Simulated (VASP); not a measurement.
# A VASP study of Sc2MnSe4 (PBEsol + U): structure first, properties next

What structure and properties does PBEsol + U give Sc2MnSe4, and how near are they to the measured ones? The steps: relaxing cell and atoms (PBEsol + U), second relaxation, density, ELF and potential (PBEsol + U), bands along the symmetry lines (PBEsol + U), density of states (PBEsol + U), optical spectrum (PBEsol + U), volume scan with PBEsol + U and fit for PBEsol + U. The start is a computed cell from the Materials Project.

Calculated with VASP 6.6.1; PBEsol, DFT+U (Mn d 4 eV), spin-polarised from a ferromagnetic start; plane waves and PAW (Sc_sv, Mn_pv, Se).

The experiments to compare with:

“Magnetic order and exchange couplings in the frustrated diamond lattice antiferromagnet MnSc2Se4” (2022, arxiv:2204.00677) reports for MnSc2Se4, cubic spinel, by neutron powder diffraction (polycrystalline, solid-state synthesis from elements): lattice constant a (cubic lattice constant a) 11.0873 ± 0.0006 Å at 20 K; moment of Mn (maximal ordered Mn moment in amplitude modulated structure) 2.94 ± 0.02 μB at 1.7 K [Maximum amplitude of a modulated structure just below TN1, not the saturated ground-state …].

Most raw output is cut from this account.

## (1) Set-up

Before any relaxation, the start is as follows. Symmetry: Fd-3m, No. 227, cubic system. The conventional cell has a = 11.127 Å, b = 11.127 Å, c = 11.127 Å, α = 90.00°, β = 90.00°, γ = 90.00°. Nearest to Sc lie 6 Se at 2.71 Å. Nearest to Mn lie 4 Se at 2.53 Å. Nearest to Se lie 1 Mn at 2.53 Å and 3 Sc at 2.71 Å. Farther neighbours and most contacts between anions are not listed.

## (2) Relaxing cell and atoms (PBEsol + U)

The start need not lie at this functional's minimum. ISIF = 3 frees volume, shape and positions, and EDIFFG sets the threshold on forces and stress at which the search stops. PBEsol restores the gradient expansion of exchange and is tuned for the cells of solids. A Hubbard U penalises fractional filling of the localised shell, which semilocal functionals favour.

Input file INCAR:

```
SYSTEM = Sc2MnSe4
PREC = Accurate
ENCUT = 400
EDIFF = 1E-06
NELM = 100
ISMEAR = 0
SIGMA = 0.05
LREAL = .FALSE.
ALGO = Normal
GGA = PS
NBANDS = 85
ISPIN = 2
MAGMOM = 0 0 0 0 4 4 0 0 0 0 0 0 0 0
LDAU = .TRUE.
LDAUTYPE = 2
LDAUL = -1 2 -1
LDAUU = 0 4 0
LDAUJ = 0 0 0
LDAUPRINT = 1
LASPH = .TRUE.
LMAXMIX = 4
LORBIT = 11
LWAVE = .FALSE.
LCHARG = .FALSE.
KPAR = 8
IBRION = 2
NSW = 60
ISIF = 3
EDIFFG = -0.01
```

Input file POSCAR:

```
Sc2MnSe4
1.0
    0.0000000000      5.5634090067      5.5634090067
    5.5634090067      0.0000000000      5.5634090067
    5.5634090067      5.5634090067      0.0000000000
Sc Mn Se
4 2 8
Direct
    0.1250000000      0.1250000000      0.1250000000
    0.6250000000      0.1250000000      0.1250000000
    0.1250000000      0.6250000000      0.1250000000
    0.1250000000      0.1250000000      0.6250000000
    0.5000000000      0.5000000000      0.5000000000
    0.7500000000      0.7500000000      0.7500000000
    0.3686037200      0.8941888300      0.3686037200
    0.8813962800      0.8813962800      0.3558111700
    0.3558111700      0.8813962800      0.8813962800
    0.8813962800      0.8813962800      0.8813962800
    0.8941888300      0.3686037200      0.3686037200
    0.3686037200      0.3686037200      0.3686037200
    0.3686037200      0.3686037200      0.8941888300
    0.8813962800      0.3558111700      0.8813962800
```

Input file KPOINTS:

```
Automatic mesh
0
Gamma
4 4 4
0 0 0
```

PAW data sets: Sc_sv, Mn_pv and Se (PBE family, release 64).

Run with:

```bash
> mpirun -np 8 vasp_std
```

Run time: 3.1 min. Hardware: 8 MPI ranks of Intel Xeon 6975P-C (Granite Rapids), shared host; peak memory 5.4 GiB.

The magnetic state follows from one typed start and may not be the lowest. Experiment finds antiferromagnetic order in this phase (below 2.04 K, arxiv:2204.00677), so this ferromagnetic run describes another state. The gap is read on the k-mesh alone, so it is an upper bound where the band edges lie off the mesh. The PAW data sets were made with PBE, which is usual practice but a small mismatch for other functionals. The run keeps the 48 symmetry operations of its start, so it cannot find a distortion of lower symmetry.

The steps of the relaxation:

```
step  energy less that of the first step (eV)  largest force (eV/Å)  pressure (GPa)  volume (Å³)
   1                                   0.0000                0.2864           -1.28       344.39
   2                                  -0.0321                0.0137            0.83       334.68
   3                                  -0.0392                0.0980            0.18       337.52
   4                                  -0.0426                0.0403            0.08       338.34
   5                                  -0.0433                0.0039            0.00       338.99
```

| conventional cell, symmetrised | before | after | change |
| --- | --- | --- | --- |
| a (Å) | 11.127 | 11.068 | -0.5 % |
| b (Å) | 11.127 | 11.068 | -0.5 % |
| c (Å) | 11.127 | 11.068 | -0.5 % |
| volume (Å³/atom) | 24.60 | 24.21 | -1.6 % |

The atoms that moved most (Å, as changes of fractional coordinates times the final cell):

| atom | dx | dy | dz | length |
| --- | --- | --- | --- | --- |
| Se14 | -0.011 | 0.011 | -0.011 | 0.019 |
| Se9 | 0.011 | -0.011 | -0.011 | 0.019 |
| Se8 | -0.011 | -0.011 | 0.011 | 0.019 |
| Se7 | 0.011 | -0.011 | 0.011 | 0.019 |
| Se11 | -0.011 | 0.011 | 0.011 | 0.019 |
| Se13 | 0.011 | 0.011 | -0.011 | 0.019 |
| Se12 | -0.011 | -0.011 | -0.011 | 0.019 |
| Se10 | 0.011 | 0.011 | 0.011 | 0.019 |

The relaxed structure:

```
Sc Mn Se
1.0
     0.00000    5.53415    5.53415
     5.53415    0.00000    5.53415
     5.53415    5.53415    0.00000
Sc Mn Se
4 2 8
Cartesian
  1.3835 1.3835 1.3835
  1.3835 4.1506 4.1506
  4.1506 1.3835 4.1506
  4.1506 4.1506 1.3835
  5.5342 5.5342 5.5342
  8.3012 8.3012 8.3012
  6.9992 4.0691 6.9992
  6.8361 6.8361 9.7663
  9.7663 6.8361 6.8361
  9.7663 9.7663 9.7663
  4.0691 6.9992 6.9992
  4.0691 4.0691 4.0691
  6.9992 6.9992 4.0691
  6.8361 9.7663 6.8361
```

Numbers from this step:

```yaml
electrons: 118
bands: 85
irreducible_k_points: 8
symmetry_operations: 48
free_energy_toten: -92.2260 eV
fermi_energy: 3.371 eV
pressure: 0.002421 GPa
moment_of_the_cell_from_the_last_line_of_the_log: 10 μB
metallic: no
valence_top_at_k: 0, 0, 0
conduction_bottom_at_k: 0, 0, 0
least_direct_gap_at_k: 0, 0, 0
scf_cycles_over_all_ionic_steps: 50
gap_on_the_k_mesh: 0.4830 eV
least_direct_gap_on_the_k_mesh: 0.4830 eV
```

Spin moment in the PAW sphere by atom:

```csv
atom,spin moment in the PAW sphere (μB)
Sc1,0.05
Sc2,0.05
Sc3,0.05
Sc4,0.05
Mn5,4.53
Mn6,4.53
Se7,0.00
Se8,0.00
Se9,0.00
Se10,0.00
Se11,0.00
Se12,0.00
Se13,0.00
Se14,0.00
```

It ends with a largest force of 0.004 eV/Å and a pressure of 0.00 GPa.

## (3) Second relaxation

The basis stayed that of the start cell while the cell moved. A rerun from the cell reached resets it; the error of the finite cutoff stays.

INCAR is that of step 2.

Input file POSCAR:

```
Sc2MnSe4
1.0
    0.0000000000      5.5341542878      5.5341542878
    5.5341542878      0.0000000000      5.5341542878
    5.5341542878      5.5341542878      0.0000000000
Sc Mn Se
4 2 8
Direct
    0.1250000000      0.1250000000      0.1250000000
    0.6250000000      0.1250000000      0.1250000000
    0.1250000000      0.6250000000      0.1250000000
    0.1250000000      0.1250000000      0.6250000000
    0.5000000000      0.5000000000      0.5000000000
    0.7500000000      0.7500000000      0.7500000000
    0.3676324758      0.8971025627      0.3676324758
    0.8823675242      0.8823675242      0.3528974373
    0.3528974373      0.8823675242      0.8823675242
    0.8823675242      0.8823675242      0.8823675242
    0.8971025627      0.3676324758      0.3676324758
    0.3676324758      0.3676324758      0.3676324758
    0.3676324758      0.3676324758      0.8971025627
    0.8823675242      0.3528974373      0.8823675242
```

KPOINTS is that of step 2.

Run with:

```bash
> mpirun -np 8 vasp_std
```

Wall time 60 s (8 MPI ranks); peak memory 5 GiB.

Little changed from the start: no atom moved by 0.005 Å and no cell edge by 0.1 %.

Numbers from this step:

```yaml
free_energy_toten: -92.2198 eV
fermi_energy: 3.373 eV
pressure: -0.01143 GPa
scf_cycles_over_all_ionic_steps: 17
gap_on_the_k_mesh: 0.4829 eV
least_direct_gap_on_the_k_mesh: 0.4829 eV
```

It ends with a largest force of 0.003 eV/Å and a pressure of -0.01 GPa. The volume moved by under 0.01 %: the run met its threshold at the first step.

## (4) Density, ELF and potential (PBEsol + U)

The relaxed cell gets a fresh self-consistent run, on a basis set for its own volume, to fix the density and to check the remaining stress.

INCAR, as its differences from that of step 3:

```diff
@@ -23,7 +23,5 @@
 LWAVE = .FALSE.
-LCHARG = .FALSE.
-KPAR = 8
-IBRION = 2
-NSW = 60
-ISIF = 3
-EDIFFG = -0.01
+LCHARG = .TRUE.
+ISIF = 2
+LELF = .TRUE.
+LVHAR = .TRUE.
```

POSCAR is that of step 3.

KPOINTS is that of step 3.

Run with:

```bash
> mpirun -np 8 vasp_std
```

It took 44 s on 8 MPI ranks; peak memory 1.8 GiB; 5.8 min of CPU time.

With spin, VASP writes an ELF for each channel.

Numbers from this step:

```
SCF cycles   : 17
bands        : 88
Fermi energy : 3.399 eV
pressure     : -0.01133 GPa
```

Valence electrons inside each PAW sphere by angular momentum. Sphere charges, by row:

```
atom  s (e)  p (e)  d (e)  tot (e)
 Sc1  2.194  6.167  0.987    9.348
 Sc2  2.194  6.167  0.987    9.348
 Sc3  2.194  6.167  0.987    9.348
 Sc4  2.194  6.167  0.987    9.348
 Mn5  0.265  6.193  4.873    11.33
 Mn6  0.265  6.193  4.873    11.33
 Se7  1.439  2.472  0.018    3.929
 Se8  1.439  2.472  0.018    3.929
 Se9  1.439  2.472  0.018    3.929
Se10  1.439  2.472  0.018    3.929
Se11  1.439  2.472  0.018    3.929
Se12  1.439  2.472  0.018    3.929
Se13  1.439  2.472  0.018    3.929
Se14  1.439  2.472  0.018    3.929
```

Spin density in the ac plane at fractional y = 0.353, with atoms of Se within 0.2 Å of it.

Values in e/Å³, 12 rows by 16 columns, each cell a mean:
```
 0.00  0.00  0.00  0.00  0.00  0.00  0.00  0.00  0.00  0.00  0.00  0.00  0.00  0.00  0.00  0.00
 0.00  0.00  0.00  0.00  0.00  0.00  0.00  0.00  0.00  0.00  0.00  0.00  0.00  0.00  0.00  0.00
 0.00  0.00  0.00  0.00  0.00  0.00 -0.01 -0.01  0.00  0.00  0.00  0.00  0.00  0.00  0.00  0.00
 0.00  0.00  0.00  0.00  0.00  0.00  0.01  0.02  0.02  0.01  0.00  0.00  0.00  0.00  0.00  0.00
 0.00  0.00  0.00  0.00  0.00  0.00  0.03  0.08  0.14  0.09  0.03  0.00  0.00  0.00  0.00  0.00
 0.00  0.00  0.00  0.00  0.00  0.00  0.01  0.05  0.16  0.18  0.08  0.01  0.00  0.00  0.00  0.00
 0.00  0.00  0.00  0.00  0.00  0.00 -0.01  0.00  0.04  0.08  0.06  0.01 -0.01 -0.01  0.00  0.00
 0.00  0.00  0.00  0.00  0.00  0.00  0.00 -0.01  0.00  0.01  0.01  0.01 -0.01  0.00  0.00  0.00
 0.00  0.00  0.00  0.00  0.00  0.00  0.00  0.00  0.00  0.00  0.00  0.00  0.00  0.00  0.00  0.00
 0.00  0.00  0.00  0.00  0.00  0.00  0.00  0.00  0.00  0.00  0.00  0.00  0.00  0.00  0.00  0.00
 0.00  0.00  0.00  0.00  0.00  0.00  0.00  0.00  0.00  0.00  0.00  0.00  0.00  0.00  0.00  0.00
 0.00  0.00  0.00  0.00  0.00  0.00  0.00  0.00  0.00  0.00  0.00  0.00  0.00  0.00  0.00  0.00
```
Columns run along a (7.8 Å), rows up along c (7.8 Å). Atoms in or near the plane, at fractional coordinates: Se at (0.90, 0.37), Se at (0.37, 0.37), Se at (0.37, 0.90), Se at (0.88, 0.88).

Valence density in the ac plane at fractional y = 0.353, with atoms of Se within 0.2 Å of it. It is the smooth field of the valence electrons, not physical close to the nuclei.

Ten even steps from '_' (-0.03 e/Å³) to '@' (0.83 e/Å³), each cell a mean:
```
::......--%%@@##%%@@**::......--##@@@@@@%%++
==::....::**@@==__##@@==::....::**@@**::##%%
**::......==%%##::++@@**::......==%%##__::@@
##--......::++%%%%%%@@**--..__..::++%%##**@@
##--..____..::==##@@%%**--..____..::++%%@@@@
++--..______....--==++==::..______..::==**##
--::..________....::--::::..________....::--
........________....::::::....________......
....................::----::................
........::------::::::====--::::::----::::..
......::--++****++--::--==--::::==******==::
--....::==##@@@@@@##==::::::::--++%%@@@@@@**
++::....--##@@++++@@##--::....::==@@%%++##@@
%%==::..::++@@==__++@@++::......--##%%::__%%
@@++::....--##%%==++@@**--..__....==%%##==##
@@++::....::==##@@@@@@**--..____..::++%%@@@@
##==::......::--++####++--..______..::==**%%
==--::..........::--==--::..________....::--
::::................::::......______........
........::::::::::..........................
......::--==++++==::..........::------::::..
......::==##@@@@%%++--........--++####**==::
```
Columns run along a (7.8 Å), rows up along c (7.8 Å). Atoms in or near the plane, at fractional coordinates: Se at (0.90, 0.37), Se at (0.37, 0.37), Se at (0.37, 0.90), Se at (0.88, 0.88).

Electrostatic potential energy in the ac plane at fractional y = 0.353, with atoms of Se within 0.2 Å of it. With pseudopotentials it is smooth inside the atoms' cores, unlike the true potential.

Ten even steps from '_' (-47 eV) to '@' (4 eV), each cell a mean:
```
@@@@@@@@@@**______::##@@@@@@@@@@##::____==%%
%%@@@@@@@@##....==__--%%@@@@@@@@##....::__==
##@@@@@@@@%%==__--..__##@@@@@@@@%%==__==::__
++@@@@@@@@@@%%==____..##@@@@@@@@@@##::__..__
**@@@@@@@@@@@@%%**====%%@@@@@@@@@@@@##==..::
%%@@@@@@@@@@@@@@@@%%%%%%@@@@@@@@@@@@@@%%####
@@@@@@@@@@@@@@@@@@@@%%@@@@@@@@@@@@@@@@@@@@@@
@@@@@@@@@@@@@@@@@@@@%%%%%%@@@@@@@@@@@@@@@@@@
@@@@@@@@@@@@@@@@@@@@%%##%%%%@@@@@@@@@@@@@@@@
@@@@@@@@@@@@@@@@@@@@%%####%%%%@@@@@@@@@@@@@@
@@@@@@@@@@%%####%%%%%%%%####%%@@%%%%####%%@@
@@@@@@@@%%**..__::**%%%%%%%%%%%%%%==..__--##
%%@@@@@@@@**____....**%%@@@@@@@@%%==__..__::
++%%@@@@@@%%....==..::%%@@@@@@@@@@**__--==__
::%%@@@@@@@@++....____##@@@@@@@@@@%%==__..__
--%%@@@@@@@@%%++..__..##@@@@@@@@@@@@%%==..__
##%%@@@@@@@@@@@@%%****%%@@@@@@@@@@@@@@%%##**
%%@@@@@@@@@@@@@@@@@@%%@@@@@@@@@@@@@@@@@@@@@@
@@@@@@@@@@@@@@@@@@@@@@@@@@@@@@@@@@@@@@@@@@@@
@@@@@@@@@@@@@@@@@@@@@@@@@@@@@@@@@@@@@@@@@@@@
@@@@@@@@@@%%%%%%%%@@@@@@@@@@@@@@@@@@@@@@@@@@
@@@@@@@@%%##--::++%%@@@@@@@@@@@@%%**++##%%@@
```
Columns run along a (7.8 Å; values clipped at the 3rd and 97th percentile), rows up along c (7.8 Å). Atoms in or near the plane, at fractional coordinates: Se at (0.90, 0.37), Se at (0.37, 0.37), Se at (0.37, 0.90), Se at (0.88, 0.88).

In this run the pressure is -0.01 GPa, small enough to go on.

## (5) Bands along the symmetry lines (PBEsol + U)

Levels along the symmetry lines show where the bands peak and cross; KPOINTS_OPT computes them in the converged potential.

Input file INCAR:

```
SYSTEM = Sc2MnSe4
PREC = Accurate
ENCUT = 400
EDIFF = 1E-06
NELM = 100
ISMEAR = 0
SIGMA = 0.05
LREAL = .FALSE.
ALGO = Normal
GGA = PS
NBANDS = 104
ISPIN = 2
MAGMOM = 0.052 0.052 0.052 0.052 4.525 4.525 -0.002 -0.002 -0.002 -0.002 -0.002 -0.002 -0.002 -0.002
LDAU = .TRUE.
LDAUTYPE = 2
LDAUL = -1 2 -1
LDAUU = 0 4 0
LDAUJ = 0 0 0
LDAUPRINT = 1
LASPH = .TRUE.
LMAXMIX = 4
LORBIT = 11
LWAVE = .FALSE.
LCHARG = .FALSE.
KPAR = 8
```

POSCAR is that of step 4.

KPOINTS is that of step 4.

Input file KPOINTS_OPT:

```
Line mode
12
Line-mode
Reciprocal
  0.00000000   0.00000000   0.00000000 GAMMA
  0.50000000   0.00000000   0.50000000 X

  0.50000000   0.00000000   0.50000000 X
  0.50000000   0.25000000   0.75000000 W

  0.50000000   0.25000000   0.75000000 W
  0.37500000   0.37500000   0.75000000 K

  0.37500000   0.37500000   0.75000000 K
  0.00000000   0.00000000   0.00000000 GAMMA

  0.00000000   0.00000000   0.00000000 GAMMA
  0.50000000   0.50000000   0.50000000 L

  0.50000000   0.50000000   0.50000000 L
  0.62500000   0.25000000   0.62500000 U

  0.62500000   0.25000000   0.62500000 U
  0.50000000   0.25000000   0.75000000 W

  0.50000000   0.25000000   0.75000000 W
  0.50000000   0.50000000   0.50000000 L

  0.50000000   0.50000000   0.50000000 L
  0.37500000   0.37500000   0.75000000 K

  0.62500000   0.25000000   0.62500000 U
  0.50000000   0.00000000   0.50000000 X
```

Run with:

```bash
> mpirun -np 8 vasp_std
```

Elapsed: 7.4 min, on 8 MPI ranks; peak memory 6 GiB; 59 min of CPU time.

Spin-orbit coupling is off here; it would split degenerate levels.

This step gave:

```yaml
bands: 104
fermi_energy: 3.372 eV
pressure: -0.01059 GPa
least_gap_on_mesh_and_path: 0.4828 eV
least_direct_gap_on_mesh_and_path: 0.4828 eV
```

Spin up. Electronic bands along the path, in eV, zero at the valence-band top; v1 is the highest filled band, c1 the lowest empty one:

```
          point     v4     v3     v2     v1    c1    c2    c3    c4
              Γ  -1.38   0.00   0.00   0.00  0.48  0.97  0.97  1.77
0.45 of the way  -1.33  -0.89  -0.38  -0.38  0.92  1.36  1.39  1.66
              X  -1.03  -1.03  -1.01  -1.01  1.27  1.27  2.12  2.12
0.45 of the way  -1.14  -1.14  -1.03  -1.03  1.39  1.39  2.03  2.03
              W  -1.35  -1.35  -1.04  -1.04  1.73  1.73  1.73  1.73
0.45 of the way  -1.32  -1.29  -1.05  -0.94  1.56  1.61  1.84  1.90
              K  -1.29  -1.25  -1.01  -0.86  1.46  1.53  1.98  1.99
0.45 of the way  -1.21  -1.20  -0.66  -0.29  1.21  1.42  1.49  1.84
              Γ  -1.38   0.00   0.00   0.00  0.48  0.97  0.97  1.77
0.45 of the way  -1.22  -0.93  -0.18  -0.18  0.90  1.23  1.23  1.88
              L  -1.02  -1.02  -0.50  -0.50  1.51  1.51  1.53  1.68
0.45 of the way  -1.15  -1.03  -0.83  -0.60  1.50  1.65  1.66  1.77
              U  -1.29  -1.25  -1.01  -0.86  1.46  1.53  1.98  1.99
0.45 of the way  -1.31  -1.28  -1.04  -0.92  1.53  1.59  1.86  1.92
              W  -1.35  -1.35  -1.04  -1.04  1.73  1.73  1.73  1.73
0.55 of the way  -1.18  -1.06  -0.91  -0.64  1.57  1.58  1.73  1.79
              L  -1.02  -1.02  -0.50  -0.50  1.51  1.51  1.53  1.68
0.55 of the way  -1.17  -1.03  -0.95  -0.64  1.50  1.68  1.71  1.78
              K  -1.29  -1.25  -1.01  -0.86  1.46  1.53  1.98  1.99
      jump to U  -1.29  -1.25  -1.01  -0.86  1.46  1.53  1.98  1.99
0.55 of the way  -1.11  -1.09  -1.02  -0.98  1.33  1.34  2.07  2.09
              X  -1.03  -1.03  -1.01  -1.01  1.27  1.27  2.12  2.12
```

Of the projections kept (Sc, Mn, Se), the largest for each band there; the rest of the weight can lie on other orbitals:

```csv
point,v4,v3,v2,v1,c1,c2,c3,c4
Γ,Se 0.92,Se 0.86,Se 0.86,Se 0.86,Sc 0.73,Sc 0.92,Sc 0.92,Sc 0.93
X,Se 0.71,Se 0.71,Se 0.87,Se 0.87,Sc 0.89,Sc 0.89,Sc 0.93,Sc 0.93
W,Se 0.77,Se 0.77,Se 0.74,Se 0.74,Sc 0.87,Sc 0.87,Sc 0.90,Sc 0.90
K,Se 0.67,Se 0.64,Se 0.73,Se 0.83,Sc 0.90,Sc 0.86,Sc 0.86,Sc 0.93
Γ,Se 0.92,Se 0.86,Se 0.86,Se 0.86,Sc 0.73,Sc 0.92,Sc 0.92,Sc 0.93
L,Se 0.65,Se 0.65,Se 0.81,Se 0.81,Sc 0.92,Sc 0.92,Sc 0.82,Sc 0.83
```

Spin down. The electronic bands at the labelled points (eV, zero at the valence-band top; v1 is the highest filled band, c1 the lowest empty one):

| point | v4 | v3 | v2 | v1 | c1 | c2 | c3 | c4 |
| --- | --- | --- | --- | --- | --- | --- | --- | --- |
| Γ | -1.36 | -0.56 | -0.56 | -0.56 | 0.86 | 0.86 | 0.87 | 1.82 |
| 0.45 of the way | -1.38 | -1.28 | -0.76 | -0.76 | 0.98 | 1.33 | 1.38 | 1.70 |
| X | -1.49 | -1.49 | -0.96 | -0.96 | 1.33 | 1.33 | 1.99 | 1.99 |
| 0.45 of the way | -1.47 | -1.47 | -1.04 | -1.04 | 1.42 | 1.42 | 1.92 | 1.92 |
| W | -1.38 | -1.38 | -1.20 | -1.20 | 1.62 | 1.62 | 1.76 | 1.76 |
| 0.45 of the way | -1.46 | -1.37 | -1.26 | -1.04 | 1.51 | 1.61 | 1.78 | 1.86 |
| K | -1.63 | -1.33 | -1.31 | -0.92 | 1.42 | 1.58 | 1.82 | 1.96 |
| 0.45 of the way | -1.34 | -1.27 | -0.95 | -0.74 | 1.30 | 1.38 | 1.40 | 1.82 |
| Γ | -1.36 | -0.56 | -0.56 | -0.56 | 0.86 | 0.86 | 0.87 | 1.82 |
| 0.45 of the way | -1.25 | -1.20 | -0.66 | -0.66 | 1.11 | 1.15 | 1.15 | 1.80 |
| L | -1.49 | -1.04 | -0.79 | -0.79 | 1.39 | 1.51 | 1.51 | 1.81 |
| 0.45 of the way | -1.48 | -1.15 | -1.06 | -0.84 | 1.43 | 1.60 | 1.65 | 1.78 |
| U | -1.63 | -1.33 | -1.31 | -0.92 | 1.42 | 1.58 | 1.82 | 1.96 |
| 0.45 of the way | -1.49 | -1.37 | -1.27 | -1.01 | 1.49 | 1.60 | 1.79 | 1.88 |
| W | -1.38 | -1.38 | -1.20 | -1.20 | 1.62 | 1.62 | 1.76 | 1.76 |
| 0.55 of the way | -1.48 | -1.22 | -1.07 | -0.89 | 1.47 | 1.58 | 1.71 | 1.78 |
| L | -1.49 | -1.04 | -0.79 | -0.79 | 1.39 | 1.51 | 1.51 | 1.81 |
| 0.55 of the way | -1.46 | -1.19 | -1.16 | -0.86 | 1.44 | 1.64 | 1.70 | 1.76 |
| K | -1.63 | -1.33 | -1.31 | -0.92 | 1.42 | 1.58 | 1.82 | 1.96 |
| jump to U | -1.63 | -1.33 | -1.31 | -0.92 | 1.42 | 1.58 | 1.82 | 1.96 |
| 0.55 of the way | -1.53 | -1.44 | -1.05 | -0.95 | 1.36 | 1.40 | 1.94 | 1.98 |
| X | -1.49 | -1.49 | -0.96 | -0.96 | 1.33 | 1.33 | 1.99 | 1.99 |

Of the projections kept (Sc, Mn, Se), the largest for each band there; the rest of the weight can lie on other orbitals:

```csv
point,v4,v3,v2,v1,c1,c2,c3,c4
Γ,Se 0.92,Se 0.87,Se 0.87,Se 0.87,Sc 0.85,Sc 0.85,Sc 0.79,Sc 0.92
X,Se 0.80,Se 0.80,Se 0.90,Se 0.90,Sc 0.88,Sc 0.88,Sc 0.58,Sc 0.58
W,Se 0.84,Se 0.84,Se 0.79,Se 0.79,Sc 0.74,Sc 0.74,Sc 0.85,Sc 0.85
K,Se 0.78,Se 0.81,Se 0.81,Se 0.88,Sc 0.82,Sc 0.83,Sc 0.74,Sc 0.60
Γ,Se 0.92,Se 0.87,Se 0.87,Se 0.87,Sc 0.85,Sc 0.85,Sc 0.79,Sc 0.92
L,Se 0.74,Se 0.92,Se 0.85,Se 0.85,Sc 0.74,Sc 0.89,Sc 0.89,Sc 0.82
```

The path finds the gap of the mesh within 0.02 eV, so the mesh comes close to both band edges.

[end of part 1 of 2]

[Lines on the potential files, build, host, timing and source positions are cut from VASP's logs without a mark.]

[Logs are printed without paths, hosts, clocks, repeated set-up lines and the standing remarks that a program may print on its own settings, such as how far it seeks lower states.]

[Hosts, paths, dates, database ids (printed as entryN), source tags and the programs' standing remarks are cut or masked in the printed files.]

[A measured line is paired with the nearest computed mode of its activity, which favours agreement.]

[In band tables of VASP the shares of atoms and orbitals are scaled to a sum of 1 inside the atoms' spheres.]
